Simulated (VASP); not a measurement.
# Cu3Pd (Pm-3m) in VASP: further runs

Cu3Pd is run at these levels: r2SCAN; tasks: single point.

Everything below comes from runs of VASP 6.6.1. Logs are shortened: lines on timing, memory, paths and dates and some standing lists are left out, and cuts for length are marked.

### 1 The cell of the first run

Symmetry: Pm-3m, No. 221, cubic system. The conventional cell has a = 3.676 Å, b = 3.676 Å, c = 3.676 Å, α = 90.00°, β = 90.00°, γ = 90.00°. Within 3.4 Å of Cu (site symmetry 4/mmm) lie 8 Cu at 2.60 Å and 4 Pd at 2.60 Å. Pd (site symmetry m-3m) has 12 Cu at 2.60 Å within 3.4 Å.

### 2 Single point, r2SCAN

Input file POSCAR:

```
Cu3Pd
1.0
    3.6757750400      0.0000000000      0.0000000000
    0.0000000000      3.6757750400      0.0000000000
    0.0000000000      0.0000000000      3.6757750400
Cu Pd
3 1
Direct
    0.0000000000      0.5000000000      0.5000000000
    0.5000000000      0.0000000000      0.5000000000
    0.5000000000      0.5000000000      0.0000000000
    0.0000000000      0.0000000000      0.0000000000
```

Input file INCAR.step1:

```
PREC     = Accurate       # precision mode
ENCUT    = 520            # plane-wave cutoff, eV
ISMEAR   = -1             # smearing method
SIGMA    = 0.1            # smearing width, eV
LREAL    = False          # projectors in reciprocal space
LASPH    = True           # aspherical terms in the spheres
NELM     = 80             # most SCF steps
NBANDS   = 30             # bands
GGA      = PE             # functional
ALGO     = Normal         # electronic algorithm
EDIFF    = 1E-4           # SCF threshold, eV
LWAVE    = True           # write WAVECAR
LCHARG   = False          # write CHGCAR
```

Input file INCAR.step2:

```
PREC     = Accurate       # precision mode
ENCUT    = 520            # plane-wave cutoff, eV
EDIFF    = 1E-7           # SCF threshold, eV
ISMEAR   = -1             # smearing method
SIGMA    = 0.1            # smearing width, eV
LREAL    = False          # projectors in reciprocal space
LASPH    = True           # aspherical terms in the spheres
NELM     = 80             # most SCF steps
ALGO     = Normal         # electronic algorithm
ISIF     = 2              # what is computed and relaxed
LWAVE    = False          # write WAVECAR
LCHARG   = True           # write CHGCAR
METAGGA  = R2SCAN         # meta-GGA
LMIXTAU  = True         
LELF     = True           # ELF
LVHAR    = True         
NBANDS   = 30             # bands
ISTART   = 1
```

Input file KPOINTS:

```
Automatic mesh
0
Gamma
  9 9 9
```

Potentials or basis: VASP PAW PBE potentials, release 64 (Cu, Pd).

The run is started by

```bash
$ cat potpaw_PBE.64/Cu/POTCAR potpaw_PBE.64/Pd/POTCAR > POTCAR
$ cp INCAR.step1 INCAR
$ mpirun -np 1 vasp_std > vasp.out
$ cp INCAR.step2 INCAR
$ mpirun -np 1 vasp_std > vasp.out
```

OUTCAR:

```text
PREC = Accurate
   ENCUT = 520
   EDIFF = 1E-7
   ISMEAR = -1
   LREAL = False
   LASPH = True
   NELM = 80
   ISIF = 2
   METAGGA = R2SCAN
   ISTART = 1

 ion  position               nearest neighbor table
   1  0.000  0.500  0.500-   2 2.60   3 2.60   4 2.60   3 2.60   4 2.60   2 2.60   4 2.60   4 2.60
                             2 2.60   3 2.60   3 2.60   2 2.60
   2  0.500  0.000  0.500-   1 2.60   3 2.60   4 2.60   3 2.60   4 2.60   1 2.60   3 2.60   3 2.60
                             1 2.60   4 2.60   4 2.60   1 2.60
   3  0.500  0.500  0.000-   1 2.60   2 2.60   4 2.60   1 2.60   2 2.60   2 2.60   4 2.60   2 2.60
                             1 2.60   4 2.60   1 2.60   4 2.60
   4  0.000  0.000  0.000-   1 2.60   2 2.60   3 2.60   1 2.60   2 2.60   1 2.60   3 2.60   1 2.60
                             2 2.60   3 2.60   2 2.60   3 2.60

  LATTYP: Found a simple cubic cell.
 ALAT       =     3.6757750400

  Lattice vectors:

 A1 = (   3.6757750400,   0.0000000000,   0.0000000000)
 A2 = (   0.0000000000,   3.6757750400,   0.0000000000)
 A3 = (   0.0000000000,   0.0000000000,   3.6757750400)

Analysis of symmetry for initial positions (statically):
=====================================================================
 Subroutine PRICEL returns:
 Original cell was already a primitive cell.

 Routine SETGRP: Setting up the symmetry group for a
 simple cubic supercell.

 Subroutine GETGRP returns: Found 48 space group operations
 (whereof 48 operations were pure point group operations)
 out of a pool of 48 trial point group operations.

The static configuration has the point symmetry O_h .

Analysis of symmetry for dynamics (positions and initial velocities):
=====================================================================
 Subroutine PRICEL returns:
 Original cell was already a primitive cell.

 Routine SETGRP: Setting up the symmetry group for a
 simple cubic supercell.

 Subroutine GETGRP returns: Found 48 space group operations
 (whereof 48 operations were pure point group operations)
 out of a pool of 48 trial point group operations.

The dynamic configuration has the point symmetry O_h .

 Subroutine INISYM returns: Found 48 space group operations
 (whereof 48 operations are pure point group operations),
 and found     1 'primitive' translations

----------------------------------------------------------------------------------------

                                     Primitive cell

  volume of cell :      49.6646

  direct lattice vectors                    reciprocal lattice vectors
     3.675775040  0.000000000  0.000000000     0.272051469  0.000000000  0.000000000
     0.000000000  3.675775040  0.000000000     0.000000000  0.272051469  0.000000000
     0.000000000  0.000000000  3.675775040     0.000000000  0.000000000  0.272051469

  length of vectors
     3.675775040  3.675775040  3.675775040     0.272051469  0.272051469  0.272051469

  position of ions in fractional coordinates (direct lattice)
     0.000000000  0.500000000  0.500000000
     0.500000000  0.000000000  0.500000000
     0.500000000  0.500000000  0.000000000
     0.000000000  0.000000000  0.000000000

  ion indices of the primitive-cell ions
   primitive index   ion index
                 1           1
                 2           2
                 3           3
                 4           4

----------------------------------------------------------------------------------------

 KPOINTS: Automatic mesh

Automatic generation of k-mesh.
 Grid dimensions read from file:
 generate k-points for:    9    9    9

 Generating k-lattice:

  Cartesian coordinates                     Fractional coordinates (reciprocal lattice)
     0.030227941  0.000000000  0.000000000     0.111111111  0.000000000  0.000000000
     0.000000000  0.030227941  0.000000000     0.000000000  0.111111111  0.000000000
     0.000000000  0.000000000  0.030227941     0.000000000  0.000000000  0.111111111

  Length of vectors
     0.030227941  0.030227941  0.030227941

  Shift w.r.t. Gamma in fractional coordinates (k-lattice)
     0.000000000  0.000000000  0.000000000

 Subroutine IBZKPT returns following result:
 ===========================================

 Found     35 irreducible k-points:

 Following reciprocal coordinates:
            Coordinates               Weight
  0.000000  0.000000  0.000000      1.000000
  0.111111  0.000000  0.000000      6.000000
  0.222222  0.000000  0.000000      6.000000
  0.333333  0.000000  0.000000      6.000000
  0.444444  0.000000  0.000000      6.000000
  0.111111  0.111111  0.000000     12.000000
[... 16 lines left out ...]
  0.333333  0.333333  0.111111     24.000000
  0.444444  0.333333  0.111111     48.000000
 [... further k-points ...]
   k-points           NKPTS =     35   k-points in BZ     NKDIM =     35   number of bands    NBANDS=     30
   number of dos      NEDOS =    301   number of ions     NIONS =      4
   total plane-waves  NPLWV =  21952
   dimension x,y,z NGX =    28 NGY =   28 NGZ =   28
   dimension x,y,z NGXF=    56 NGYF=   56 NGZF=   56
   ions per type =               3   1
   NGX,Y,Z   is equivalent  to a cutoff of  12.66, 12.66, 12.66 a.u.
   NGXF,Y,Z  is equivalent  to a cutoff of  25.33, 25.33, 25.33 a.u.
 SYSTEM =  unknown system
   PREC   = accura    normal or accurate (medium, high low for compatibility)
   ISTART =      1    job   : 0-new  1-cont  2-samecut
   ICHARG =      0    charge: 1-file 2-atom 10-const
   ISPIN  =      1    spin polarized calculation?
   LNONCOLLINEAR =      F non collinear calculations
   LSORBIT =      F    spin-orbit coupling
   LASPH  =      T    aspherical Exc in radial PAW
   ENCUT  =  520.0 eV  38.22 Ry    6.18 a.u.   6.83  6.83  6.83*2*pi/ulx,y,z
   NELM   =     80;   NELMIN=  2; NELMDL=  0     # of ELM steps
   EDIFF  = 0.1E-06   stopping-criterion for ELM
   LREAL  =      F    real-space projection
   EDIFFG = 0.1E-05   stopping-criterion for IOM
   NSW    =      0    number of steps for IOM
   IBRION =     -1    ionic relax: 0-MD 1-quasi-New 2-CG
   NFREE  =      0    steps in history (QN), initial steepest desc. (CG)
   ISIF   =      2    stress and relaxation
   ISYM   =      2    0-nonsym 1-usesym 2-fastsym
   POTIM  = 0.5000    time-step for ionic-motion
   TEBEG  =    0.0;   TEEND  =   0.0 temperature during run
   PSTRESS=    0.0 pullay stress
   NELECT =      43.0000    total number of electrons
   NUPDOWN=      -1.0000    fix difference up-down
   EMIN   =  10.00;   EMAX   =-10.00  energy-range for DOS
   EFERMI =   0.00;   METHOD = LEGACY
   ISMEAR =    -1;   SIGMA  =   0.10  broadening in eV -4-tet -1-fermi 0-gaus
   EFERMI_NEDOS =   21; number of points for ismear=-14 and -15
   IALGO  =     38    algorithm
   IMIX   =      4    mixing-type and parameters
     AMIX     =   0.40;   BMIX     =  1.00
     AMIX_MAG =   1.60;   BMIX_MAG =  1.00
  volume/ion in A,a.u.               =      12.42        83.79
  Fermi-wavevector in a.u.,A,eV,Ry     =   1.560326  2.948589 33.124985  2.434618
  Thomas-Fermi vector in A             =   2.663555
   LORBIT       =      0    0 simple, 1 ext, 2 COOP (PROOUT), +10 PAW based schemes
   METAGGA = R2SCAN    functional components
   LHFCALC =     F    Hartree Fock is set to
   AEXX    =    0.0000 exact exchange contribution
   IVDW    =     0    specifies the selected vdW correction
   LEPSILON=     F    determine dielectric tensor
   LRPA    =     F    only Hartree local field effects (RPA)
 non-spin polarized calculation
  energy-cutoff  :      520.00
  volume of cell :       49.66
 maximum number of plane-waves:      1357
 NGX is ok and might be reduce to    28
   NGX = 13   NGY = 13   NGZ = 13

 number of electron      43.0000095 magnetization

 Free energy of the ion-electron system (eV)
  ---------------------------------------------------
  ext. energy  EPLUGINS =         0.00000000
  ---------------------------------------------------
  free energy    TOTEN  =       -55.86605304 eV

  energy without entropy =      -55.82177249  energy(sigma->0) =      -55.84391277

 E-fermi :   8.0869     XC(G=0): -13.9012

 val. band max:        8.0824872529   @ k =   0.2222   0.0000   0.0000
 cond. band min:       8.0893709337   @ k =   0.4444   0.4444   0.4444
 fundamental gap:      0.0068836807
 Fermi energy:         8.0869473390

 k-point     1 :       0.0000    0.0000    0.0000
  band No.  band energies     occupation
      1      -0.8482      2.00000
      2       2.6831      2.00000
      3       2.6831      2.00000
      4       3.4479      2.00000
      5       3.4479      2.00000
      6       3.4479      2.00000
[... 22 lines left out ...]
     29      20.9311      0.00000
     30      20.9311      0.00000

 k-point     2 :       0.1111    0.0000    0.0000
  band No.  band energies     occupation
      1      -0.6914      2.00000
      2       2.7489      2.00000
      3       2.7562      2.00000
      4       3.4933      2.00000
      5       3.5013      2.00000
      6       3.5013      2.00000
[... 22 lines left out ...]
     29      20.7302      0.00000
     30      20.7302      0.00000

 k-point     3 :       0.2222    0.0000    0.0000
  band No.  band energies     occupation
      1      -0.2305      2.00000
      2       2.8822      2.00000
      3       2.9561      2.00000
      4       3.6232      2.00000
      5       3.6611      2.00000
      6       3.6611      2.00000
[... 22 lines left out ...]
     29      19.8476      0.00000
     30      20.2003      0.00000

 k-point     4 :       0.3333    0.0000    0.0000
  band No.  band energies     occupation
      1       0.5003      2.00000
      2       2.8444      2.00000
      3       3.2185      2.00000
      4       3.8146      2.00000
      5       3.9218      2.00000
      6       3.9218      2.00000
[... 22 lines left out ...]
     29      19.2069      0.00000
     30      20.0466      0.00000

 k-point     5 :       0.4444    0.0000    0.0000
  band No.  band energies     occupation
      1       1.4181      2.00000
      2       2.3216      2.00000
      3       3.4201      2.00000
      4       4.0017      2.00000
      5       4.2384      2.00000
      6       4.2384      2.00000
[... 22 lines left out ...]
     29      18.8615      0.00000
     30      19.3585      0.00000
[... 526 lines left out ...]
     29      21.0405      0.00000
     30      21.7242      0.00000

 k-point    22 :       0.4444    0.2222    0.1111
  band No.  band energies     occupation
      1       1.9640      2.00000
      2       2.7732      2.00000
      3       3.7328      2.00000
      4       3.9270      2.00000
      5       4.1500      2.00000
      6       4.3971      2.00000
[... 22 lines left out ...]
     29      20.9744      0.00000
     30      21.6183      0.00000

 k-point    23 :       0.3333    0.3333    0.1111
  band No.  band energies     occupation
      1       1.7304      2.00000
      2       3.3584      2.00000
      3       3.5151      2.00000
      4       4.0335      2.00000
      5       4.2304      2.00000
      6       4.2361      2.00000
[... 22 lines left out ...]
     29      22.0567      0.00000
     30      22.1428      0.00000

 k-point    24 :       0.4444    0.3333    0.1111
  band No.  band energies     occupation
      1       2.3699      2.00000
      2       3.1020      2.00000
      3       3.6175      2.00000
      4       4.0591      2.00000
      5       4.3081      2.00000
      6       4.5194      2.00000
[... 22 lines left out ...]
     29      20.7849      0.00000
     30      21.5673      0.00000

 [... further k-points ...]

------------------------ aborting loop because EDIFF is reached ----------------------------------------

  FORCE on cell =-STRESS in cart. coord.  units (eV):
  Direction    XX          YY          ZZ          XY          YZ          ZX
  --------------------------------------------------------------------------------------
  -------------------------------------------------------------------------------------
  Total        0.1603901      0.1603901      0.1603901      0.0000000      0.0000000      0.0000000
  in kB        5.1741777      5.1741777      5.1741777      0.0000000      0.0000000      0.0000000
  external PRESSURE =       5.1741777 kB  Pullay stress =       0.0000000 kB

 VOLUME and BASIS-vectors are now :
 -----------------------------------------------------------------------------
  energy-cutoff  :      520.00
  volume of cell :       49.66
      direct lattice vectors                 reciprocal lattice vectors
     3.675775040  0.000000000  0.000000000     0.272051469  0.000000000  0.000000000
     0.000000000  3.675775040  0.000000000     0.000000000  0.272051469  0.000000000
     0.000000000  0.000000000  3.675775040     0.000000000  0.000000000  0.272051469

 POSITION                                       TOTAL-FORCE (eV/Angst)
 -----------------------------------------------------------------------------------
      0.00000      1.83789      1.83789         0.000000      0.000000      0.000000
      1.83789      0.00000      1.83789         0.000000      0.000000      0.000000
      1.83789      1.83789      0.00000         0.000000      0.000000      0.000000
      0.00000      0.00000      0.00000         0.000000      0.000000      0.000000
 -----------------------------------------------------------------------------------
    total drift:                                0.000000      0.000000      0.000000

  FREE ENERGIE OF THE ION-ELECTRON SYSTEM (eV)
  ---------------------------------------------------
  free  energy   TOTEN  =       -55.8660530444 eV

  energy  without entropy=      -55.8217724868  energy(sigma->0) =      -55.84391277
```

It took 3.9 min on 1 thread of Intel Xeon Platinum 8375C at 2.90GHz (Ice Lake), shared host; peak memory 0.19 GiB.

What came out:

```
Free energy            : -55.8661 eV
Pressure               : 0.5 GPa
Band gap on the k mesh : zero (an odd number of electrons rules out a gap without spin polarisation)
```

Caveat: the PAW data sets were made with another functional, which shifts forces and pressure a little.

### 3 Single point, r2SCAN

This run uses another cell than the first one, of 12.66 Å³/atom.

Input file POSCAR:

```
Cu3Pd
1.0
    3.7001186300      0.0000000000      0.0000000000
    0.0000000000      3.7001186300      0.0000000000
    0.0000000000      0.0000000000      3.7001186300
Cu Pd
3 1
Direct
    0.0000000000      0.5000000000      0.5000000000
    0.5000000000      0.0000000000      0.5000000000
    0.5000000000      0.5000000000      0.0000000000
    0.0000000000      0.0000000000      0.0000000000
```

Input file INCAR.step1:

```
PREC = Accurate
ENCUT = 520
ISMEAR = -1
SIGMA = 0.1
LREAL = F
LASPH = T
NELM = 60
NBANDS = 30
GGA = PE
ALGO = Normal
EDIFF = 1E-4
LWAVE = T
LCHARG = F
```

Input file INCAR.step2:

```
PREC = Accurate
ENCUT = 520
EDIFF = 1E-6
ISMEAR = -1
SIGMA = 0.1
LREAL = F
LASPH = T
NELM = 60
ALGO = Normal
ISIF = 2
LWAVE = F
LCHARG = F
METAGGA = R2SCAN
LMIXTAU = T
NBANDS = 30
ISTART = 1
```

Input file KPOINTS:

```
regular mesh
0
Gamma
  9 9 9
```

Potentials or basis: VASP PAW PBE potentials, release 64 (Cu, Pd).

The run is started by

```bash
$ cat potpaw_PBE.64/Cu/POTCAR potpaw_PBE.64/Pd/POTCAR > POTCAR
$ cp INCAR.step1 INCAR
$ mpirun -np 1 vasp_std > vasp.out
$ cp INCAR.step2 INCAR
$ mpirun -np 1 vasp_std > vasp.out
```

It took 3.8 min on 1 thread of Intel Xeon Platinum 8375C at 2.90GHz (Ice Lake), shared host; peak memory 0.19 GiB.

The run converged. Its results:

```
Free energy            : -55.8599 eV
Pressure               : -2.7 GPa
Band gap on the k mesh : zero (an odd number of electrons rules out a gap without spin polarisation)
```

Levels at points of the mesh, in eV from the Fermi level:
```csv
k point,band 18,band 19,band 20,band 21,band 22,band 23,band 24,band 25
"(0.00, 0.00, 0.00)",-0.95,-0.50,-0.50,-0.50,2.24,2.24,2.24,8.53
```

Caveat: the PAW data sets were made with another functional, which shifts forces and pressure a little.

[end of part 1 of 2]

The gap in the log of VASP goes by the Fermi energy; the results here count the filled bands.